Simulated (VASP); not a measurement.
# LaYMg4 (Cm) in VASP: a series of runs

The runs below take LaYMg4 through single point, with PBEsol.

All numbers are computed with VASP 6.6.1; they aren't measurements. Logs are shortened: lines on timing, memory, paths and dates and some standing lists are left out, and cuts for length are marked.

### Step 1. The cell of the first run

It takes space group Cm (No. 8, monoclinic). Conventional cell: a = 10.613 Å, b = 6.128 Å, c = 6.128 Å, α = 90.00°, β = 125.26°, γ = 90.00°. Within 4.7 Å of La (site symmetry m) lie 12 Mg at 3.59 to 3.60 Å and 4 Y at 3.75 Å. Y (site symmetry m) has 12 Mg at 3.58 to 3.60 Å and 4 La at 3.75 Å within 4.7 Å. Within 4.0 Å of Mg (site symmetry m) lie 6 Mg at 3.05 to 3.07 Å and 3 Y at 3.58 to 3.60 Å and 3 La at 3.59 to 3.60 Å. Within 4.0 Å of Mg (site symmetry m) lie 6 Mg at 3.06 to 3.07 Å and 3 Y at 3.59 Å and 3 La at 3.59 Å. Mg (site symmetry 1) has 6 Mg at 3.05 to 3.07 Å and 3 Y at 3.59 Å and 3 La at 3.59 Å within 4.0 Å.

### Step 2. Single point, PBEsol

File INCAR:

```
SYSTEM = LaYMg4
  PREC = Accurate
  ENCUT = 520
  EDIFF = 1E-6
  ISMEAR = 1
  SIGMA = 0.1
  LREAL = .False.
  LASPH = .True.
  NELM = 100
  ALGO = Normal
  ISIF = 2
  LWAVE = .False.
  LCHARG = .False.
  GGA = PS
  NBANDS = 24
```

File KPOINTS:

```
Automatic mesh
0
Gamma
  5 5 5
  0 0 0
```

File POSCAR:

```
LaYMg4
1.0
    0.0000000000      4.3329220000      4.3329220000
    4.3329220000      0.0000000000      4.3329220000
    4.3329220000      4.3329220000      0.0000000000
La Y Mg
1 1 4
Direct
    0.7500000000      0.7500000000      0.7500000000
    0.0000000000      0.0000000000      0.0000000000
    0.3760359557      0.3737280443      0.3737280443
    0.8753530000      0.3748820000      0.3748820000
    0.3748820000      0.3748820000      0.8753530000
    0.3748820000      0.8753530000      0.3748820000
```

Potentials or basis: VASP PAW PBE potentials, release 64 (La, Y_sv, Mg).

The run is started by

```
$ cat potpaw_PBE.64/La/POTCAR potpaw_PBE.64/Y_sv/POTCAR potpaw_PBE.64/Mg/POTCAR > POTCAR
$ mpirun -np 1 vasp_std > vasp.out
```

OUTCAR:

```text
SYSTEM = LaYMg4
   PREC = Accurate
   ENCUT = 520
   EDIFF = 1E-6
   ISMEAR = 1
   LREAL = .False.
   LASPH = .True.
   NELM = 100
   ISIF = 2
   GGA = PS

 ion  position               nearest neighbor table
   1  0.750  0.750  0.750-   3 3.59   3 3.59   5 3.59   4 3.59   5 3.59   6 3.59   4 3.59   6 3.59
                             4 3.59   5 3.59   6 3.59   3 3.60   2 3.75   2 3.75   2 3.75   2 3.75
   2  0.000  0.000  0.000-   3 3.58   5 3.59   6 3.59   4 3.59   6 3.59   4 3.59   5 3.59   4 3.59
                             5 3.59   6 3.59   3 3.60   3 3.60   1 3.75   1 3.75   1 3.75   1 3.75
   3  0.376  0.374  0.374-   5 3.05   6 3.05   4 3.06   4 3.07   6 3.07   5 3.07   2 3.58   1 3.59
                             1 3.59   2 3.60   2 3.60   1 3.60
   4  0.875  0.375  0.375-   5 3.06   6 3.06   3 3.06   6 3.07   5 3.07   3 3.07   2 3.59   2 3.59
                             2 3.59   1 3.59   1 3.59   1 3.59
   5  0.375  0.375  0.875-   3 3.05   4 3.06   6 3.06   6 3.07   4 3.07   3 3.07   2 3.59   2 3.59
                             2 3.59   1 3.59   1 3.59   1 3.59
   6  0.375  0.875  0.375-   3 3.05   4 3.06   5 3.06   4 3.07   5 3.07   3 3.07   2 3.59   2 3.59
                             2 3.59   1 3.59   1 3.59   1 3.59

  LATTYP: Found a face centered cubic cell.
 ALAT       =     8.6658440000

  Lattice vectors:

 A1 = (   0.0000000000,   4.3329220000,   4.3329220000)
 A2 = (   4.3329220000,   0.0000000000,   4.3329220000)
 A3 = (   4.3329220000,   4.3329220000,   0.0000000000)

Analysis of symmetry for initial positions (statically):
=====================================================================
 Subroutine PRICEL returns:
 Original cell was already a primitive cell.

 Routine SETGRP: Setting up the symmetry group for a
 face centered cubic supercell.

 Subroutine GETGRP returns: Found  2 space group operations
 (whereof  2 operations were pure point group operations)
 out of a pool of 48 trial point group operations.

The static configuration has the point symmetry C_1h.

Analysis of symmetry for dynamics (positions and initial velocities):
=====================================================================
 Subroutine PRICEL returns:
 Original cell was already a primitive cell.

 Routine SETGRP: Setting up the symmetry group for a
 face centered cubic supercell.

 Subroutine GETGRP returns: Found  2 space group operations
 (whereof  2 operations were pure point group operations)
 out of a pool of 48 trial point group operations.

The dynamic configuration has the point symmetry C_1h.

 Subroutine INISYM returns: Found  2 space group operations
 (whereof  2 operations are pure point group operations),
 and found     1 'primitive' translations

----------------------------------------------------------------------------------------

                                     Primitive cell

  volume of cell :     162.6944

  direct lattice vectors                    reciprocal lattice vectors
     0.000000000  4.332922000  4.332922000    -0.115395569  0.115395569  0.115395569
     4.332922000  0.000000000  4.332922000     0.115395569 -0.115395569  0.115395569
     4.332922000  4.332922000  0.000000000     0.115395569  0.115395569 -0.115395569

  length of vectors
     6.127677057  6.127677057  6.127677057     0.199870989  0.199870989  0.199870989

  position of ions in fractional coordinates (direct lattice)
     0.750000000  0.750000000  0.750000000
     0.000000000  0.000000000  0.000000000
     0.376035956  0.373728044  0.373728044
     0.875353000  0.374882000  0.374882000
     0.374882000  0.374882000  0.875353000
     0.374882000  0.875353000  0.374882000

  ion indices of the primitive-cell ions
   primitive index   ion index
                 1           1
                 2           2
                 3           3
                 4           4
                 5           5
                 6           6

----------------------------------------------------------------------------------------

 KPOINTS: Automatic mesh

Automatic generation of k-mesh.
 Grid dimensions read from file:
 generate k-points for:    5    5    5

 Generating k-lattice:

  Cartesian coordinates                     Fractional coordinates (reciprocal lattice)
    -0.023079114  0.023079114  0.023079114     0.200000000  0.000000000  0.000000000
     0.023079114 -0.023079114  0.023079114     0.000000000  0.200000000  0.000000000
     0.023079114  0.023079114 -0.023079114     0.000000000  0.000000000  0.200000000

  Length of vectors
     0.039974198  0.039974198  0.039974198

  Shift w.r.t. Gamma in fractional coordinates (k-lattice)
     0.000000000  0.000000000  0.000000000

 Subroutine IBZKPT returns following result:
 ===========================================

 Found     39 irreducible k-points:

 Following reciprocal coordinates:
            Coordinates               Weight
  0.000000  0.000000  0.000000      1.000000
  0.200000  0.000000  0.000000      2.000000
  0.000000  0.200000  0.000000      4.000000
  0.200000  0.200000  0.200000      2.000000
  0.400000  0.000000  0.000000      2.000000
  0.000000  0.400000  0.000000      4.000000
[... 16 lines left out ...]
  0.400000 -0.400000 -0.400000      2.000000
 -0.200000  0.200000  0.000000      4.000000
 [... further k-points ...]
   k-points           NKPTS =     39   k-points in BZ     NKDIM =     39   number of bands    NBANDS=     24
   number of dos      NEDOS =    301   number of ions     NIONS =      6
   total plane-waves  NPLWV = 110592
   dimension x,y,z NGX =    48 NGY =   48 NGZ =   48
   dimension x,y,z NGXF=    96 NGYF=   96 NGZF=   96
   ions per type =               1   1   4
   NGX,Y,Z   is equivalent  to a cutoff of  13.02, 13.02, 13.02 a.u.
   NGXF,Y,Z  is equivalent  to a cutoff of  26.05, 26.05, 26.05 a.u.
 SYSTEM =  LaYMg4
   PREC   = accura    normal or accurate (medium, high low for compatibility)
   ISTART =      0    job   : 0-new  1-cont  2-samecut
   ICHARG =      2    charge: 1-file 2-atom 10-const
   ISPIN  =      1    spin polarized calculation?
   LNONCOLLINEAR =      F non collinear calculations
   LSORBIT =      F    spin-orbit coupling
   LASPH  =      T    aspherical Exc in radial PAW
   ENCUT  =  520.0 eV  38.22 Ry    6.18 a.u.  11.39 11.39 11.39*2*pi/ulx,y,z
   NELM   =    100;   NELMIN=  2; NELMDL= -5     # of ELM steps
   EDIFF  = 0.1E-05   stopping-criterion for ELM
   LREAL  =      F    real-space projection
   EDIFFG = 0.1E-04   stopping-criterion for IOM
   NSW    =      0    number of steps for IOM
   IBRION =     -1    ionic relax: 0-MD 1-quasi-New 2-CG
   NFREE  =      0    steps in history (QN), initial steepest desc. (CG)
   ISIF   =      2    stress and relaxation
   ISYM   =      2    0-nonsym 1-usesym 2-fastsym
   POTIM  = 0.5000    time-step for ionic-motion
   TEBEG  =    0.0;   TEEND  =   0.0 temperature during run
   PSTRESS=    0.0 pullay stress
   NELECT =      30.0000    total number of electrons
   NUPDOWN=      -1.0000    fix difference up-down
   EMIN   =  10.00;   EMAX   =-10.00  energy-range for DOS
   EFERMI =   0.00;   METHOD = LEGACY
   ISMEAR =     1;   SIGMA  =   0.10  broadening in eV -4-tet -1-fermi 0-gaus
   EFERMI_NEDOS =   21; number of points for ismear=-14 and -15
   IALGO  =     38    algorithm
   IMIX   =      4    mixing-type and parameters
     AMIX     =   0.40;   BMIX     =  1.00
     AMIX_MAG =   1.60;   BMIX_MAG =  1.00
  volume/ion in A,a.u.               =      27.12       182.99
  Fermi-wavevector in a.u.,A,eV,Ry     =   0.931804  1.760853 11.813366  0.868258
  Thomas-Fermi vector in A             =   2.058335
   LORBIT       =      0    0 simple, 1 ext, 2 COOP (PROOUT), +10 PAW based schemes
   GGA     = PS    functional components
   LHFCALC =     F    Hartree Fock is set to
   AEXX    =    0.0000 exact exchange contribution
   IVDW    =     0    specifies the selected vdW correction
   LEPSILON=     F    determine dielectric tensor
   LRPA    =     F    only Hartree local field effects (RPA)
 non-spin polarized calculation
 Methfessel and Paxton  Order N= 1 SIGMA  =   0.10
  energy-cutoff  :      520.00
  volume of cell :      162.69
 maximum number of plane-waves:      4408
 NGX is ok and might be reduce to    48
   NGX = 23   NGY = 23   NGZ = 23

 number of electron      30.0000000 magnetization

 Free energy of the ion-electron system (eV)
  ---------------------------------------------------
  ext. energy  EPLUGINS =         0.00000000
  ---------------------------------------------------
  free energy    TOTEN  =       -19.59887689 eV

  energy without entropy =      -19.60436600  energy(sigma->0) =      -19.60070660

 E-fermi :   3.7364     XC(G=0):  -8.9862

 val. band max:        3.6976327670   @ k =   0.0000  -0.2000   0.2000
 cond. band min:       3.7772454387   @ k =   0.4000   0.4000   0.0000
 fundamental gap:      0.0796126717
 Fermi energy:         3.7363695468

 k-point     1 :       0.0000    0.0000    0.0000
  band No.  band energies     occupation
      1     -39.3867      2.00000
      2     -29.1846      2.00000
      3     -19.3677      2.00000
      4     -19.3675      2.00000
      5     -19.3669      2.00000
      6     -12.8770      2.00000
[... 16 lines left out ...]
     23       5.5108     -0.00000
     24       5.5108     -0.00000

 k-point     2 :       0.2000    0.0000    0.0000
  band No.  band energies     occupation
      1     -39.3867      2.00000
      2     -29.1846      2.00000
      3     -19.3679      2.00000
      4     -19.3676      2.00000
      5     -19.3670      2.00000
      6     -12.8814      2.00000
[... 16 lines left out ...]
     23       5.4891     -0.00000
     24       5.4897     -0.00000
[... 565 lines left out ...]
     23       5.4399     -0.00000
     24       5.5021     -0.00000

 k-point    24 :      -0.2000    0.2000    0.0000
  band No.  band energies     occupation
      1     -39.3867      2.00000
      2     -29.1847      2.00000
      3     -19.3684      2.00000
      4     -19.3678      2.00000
      5     -19.3669      2.00000
      6     -12.8848      2.00000
[... 16 lines left out ...]
     23       5.4721     -0.00000
     24       5.5057     -0.00000

 [... further k-points ...]

------------------------ aborting loop because EDIFF is reached ----------------------------------------

  FORCE on cell =-STRESS in cart. coord.  units (eV):
  Direction    XX          YY          ZZ          XY          YZ          ZX
  --------------------------------------------------------------------------------------
  -------------------------------------------------------------------------------------
  Total       -1.3537827     -1.3443775     -1.3443775      0.0031949     -0.0038060      0.0031949
  in kB      -13.3317430    -13.2391232    -13.2391232      0.0314623     -0.0374804      0.0314624
  external PRESSURE =     -13.2699965 kB  Pullay stress =       0.0000000 kB

 VOLUME and BASIS-vectors are now :
 -----------------------------------------------------------------------------
  energy-cutoff  :      520.00
  volume of cell :      162.69
      direct lattice vectors                 reciprocal lattice vectors
     0.000000000  4.332922000  4.332922000    -0.115395569  0.115395569  0.115395569
     4.332922000  0.000000000  4.332922000     0.115395569 -0.115395569  0.115395569
     4.332922000  4.332922000  0.000000000     0.115395569  0.115395569 -0.115395569

 POSITION                                       TOTAL-FORCE (eV/Angst)
 -----------------------------------------------------------------------------------
      6.49938      6.49938      6.49938        -0.006441      0.001575      0.001575
      0.00000      0.00000      0.00000        -0.005274      0.001041      0.001041
      3.23867      3.24867      3.24867         0.007072     -0.017758     -0.017758
      3.24867      5.41717      5.41717        -0.025549      0.024502      0.024502
      5.41717      5.41717      3.24867         0.015096      0.015135     -0.024495
      5.41717      3.24867      5.41717         0.015096     -0.024495      0.015135
 -----------------------------------------------------------------------------------
    total drift:                               -0.000001     -0.000004     -0.000004

  FREE ENERGIE OF THE ION-ELECTRON SYSTEM (eV)
  ---------------------------------------------------
  free  energy   TOTEN  =       -19.5988768927 eV

  energy  without entropy=      -19.6043660018  energy(sigma->0) =      -19.60070660
```

It took 7.8 min on 1 thread of Intel Xeon 8259CL, shared host; peak memory 0.48 GiB.

Results:

* Free energy: -19.5989 eV
* Pressure: -1.3 GPa
* Largest force: 0.043 eV/Å
* Band gap on the k mesh: zero (bands 15 and 16 overlap by 0.75 eV)

Forces on the atoms (eV/Å):
```
La  -0.006  0.002  0.002
Y   -0.005  0.001  0.001
Mg   0.007 -0.018 -0.018
Mg  -0.026  0.025  0.025
Mg   0.015  0.015 -0.024
Mg   0.015 -0.024  0.015
```

Caveat: the PAW data sets were made with another functional, which shifts forces and pressure a little; spin-orbit coupling is left out, which moves the levels of the heavy elements.

### Step 3. Single point, PBEsol

File INCAR:

```
SYSTEM = LaYMg4
PREC     = Accurate       ! precision mode
ENCUT    = 520            ! plane-wave cutoff, eV
EDIFF    = 1E-6           ! SCF threshold, eV
ISMEAR   = 1              ! smearing method
SIGMA    = 0.1            ! smearing width, eV
LREAL    = .FALSE.        ! projectors in reciprocal space
LASPH    = .TRUE.         ! aspherical terms in the spheres
NELM     = 100            ! most SCF steps
ALGO     = Normal         ! electronic algorithm
ISIF     = 2              ! what is computed and relaxed
LWAVE    = .FALSE.        ! write WAVECAR
LCHARG   = .FALSE.        ! write CHGCAR
GGA      = PS             ! functional
NBANDS   = 24             ! bands
```

File KPOINTS:

```
Automatic mesh
0
G
  5 5 5
  0 0 0
```

POSCAR: that of step 2 with these lines changed.

```diff
@@ -10,3 +10,3 @@
     0.0000000000      0.0000000000      0.0000000000
-    0.3760359557      0.3737280443      0.3737280443
+    0.3737280443      0.3760359557      0.3760359557
     0.8753530000      0.3748820000      0.3748820000
```

Potentials or basis: VASP PAW PBE potentials, release 64 (La, Y_sv, Mg).

The run is started by

```
$ cat potpaw_PBE.64/La/POTCAR potpaw_PBE.64/Y_sv/POTCAR potpaw_PBE.64/Mg/POTCAR > POTCAR
$ mpirun -np 1 vasp_std > vasp.out
```

Wall time 8.1 min (1 thread of Intel Xeon 8259CL, shared host); peak memory 0.48 GiB.

Results (log left out):

| Item | Value |
| --- | --- |
| Free energy | -19.5984 eV |
| Pressure | -1.3 GPa |
| Largest force | 0.073 eV/Å |
| Band gap on the k mesh | zero (bands 15 and 16 overlap by 0.74 eV) |

Forces on the atoms (eV/Å):
```
La   0.007 -0.002 -0.002
Y    0.005 -0.001 -0.001
Mg  -0.057 -0.032 -0.032
Mg  -0.024  0.025  0.025
Mg   0.035  0.035 -0.025
Mg   0.035 -0.025  0.035
```

Levels at points of the mesh, in eV from the Fermi level:
```
           k point  band 13  band 14  band 15  band 16  band 17  band 18
(0.00, 0.00, 0.00)    -0.99    -0.92    -0.92    -0.59    -0.58    -0.58
```

Caveat: the PAW data sets were made with another functional, which shifts forces and pressure a little; spin-orbit coupling is left out, which moves the levels of the heavy elements.

### Step 4. Single point, PBEsol

File INCAR:

```
SYSTEM = LaYMg4
PREC     = Accurate       ! precision mode
ENCUT    = 520            ! plane-wave cutoff, eV
EDIFF    = 1E-6           ! SCF threshold, eV
ISMEAR   = 1              ! smearing method
SIGMA    = 0.1            ! smearing width, eV
LREAL    = .False.        ! projectors in reciprocal space
LASPH    = .True.         ! aspherical terms in the spheres
NELM     = 100            ! most SCF steps
ALGO     = Normal         ! electronic algorithm
ISIF     = 2              ! what is computed and relaxed
LWAVE    = .False.        ! write WAVECAR
LCHARG   = .False.        ! write CHGCAR
GGA      = PS             ! functional
NBANDS   = 24             ! bands
```

File KPOINTS:

```
Automatic mesh
0
Gamma
  5 5 5
  0 0 0
```

POSCAR: that of step 3 with these lines changed.

```diff
@@ -10,3 +10,3 @@
     0.0000000000      0.0000000000      0.0000000000
-    0.3737280443      0.3760359557      0.3760359557
+    0.3725740886      0.3771899114      0.3771899114
     0.8753530000      0.3748820000      0.3748820000
```

The run is started by

```
$ cat potpaw_PBE.64/La/POTCAR potpaw_PBE.64/Y_sv/POTCAR potpaw_PBE.64/Mg/POTCAR > POTCAR
$ mpirun -np 1 vasp_std > vasp.out
```

Wall time 8.5 min (1 thread of Intel Xeon 8259CL, shared host); peak memory 0.48 GiB.

It converged, with:

```
Free energy            : -19.5977 eV
Pressure               : -1.3 GPa
Largest force          : 0.105 eV/Å
Band gap on the k mesh : zero (bands 15 and 16 overlap by 0.74 eV)
```

Forces on the atoms (eV/Å):
```
La   0.013 -0.003 -0.003
Y    0.010 -0.002 -0.002
Mg  -0.089 -0.039 -0.039
Mg  -0.024  0.026  0.026
Mg   0.044  0.044 -0.026
Mg   0.044 -0.026  0.044
```

Levels at points of the mesh, in eV from the Fermi level:
```csv
k point,band 11,band 12,band 13,band 14,band 15,band 16,band 17,band 18,band 19,band 20
"(0.00, 0.00, 0.00)",-1.04,-1.02,-0.99,-0.92,-0.92,-0.59,-0.58,-0.58,1.07,1.68
```

Caveat: the PAW data sets were made with another functional, which shifts forces and pressure a little; spin-orbit coupling is left out, which moves the levels of the heavy elements.

### Step 5. The runs side by side

```tsv
cell	gap on the mesh (eV)	pressure (GPa)	largest force (eV/Å)
as given, atomic positions A	none	-1.3	0.04
as given, atomic positions B	none	-1.3	0.07
as given, atomic positions C	none	-1.3	0.10
```

Alike in all rows: task single point; level PBEsol; potentials or basis VASP PAW PBE potentials, release 64 (La, Y_sv, Mg); no spin polarisation; k mesh 5 × 5 × 5; cutoff (eV) 520; smearing methfessel-paxton 0.1 eV.

Caveats: the PAW data sets were made with another functional, which shifts forces and pressure a little; spin-orbit coupling is left out, which moves the levels of the heavy elements.

Absolute energies hang on the potentials; compare differences alone.

The gap in the log of VASP goes by the Fermi energy; the results here count the filled bands.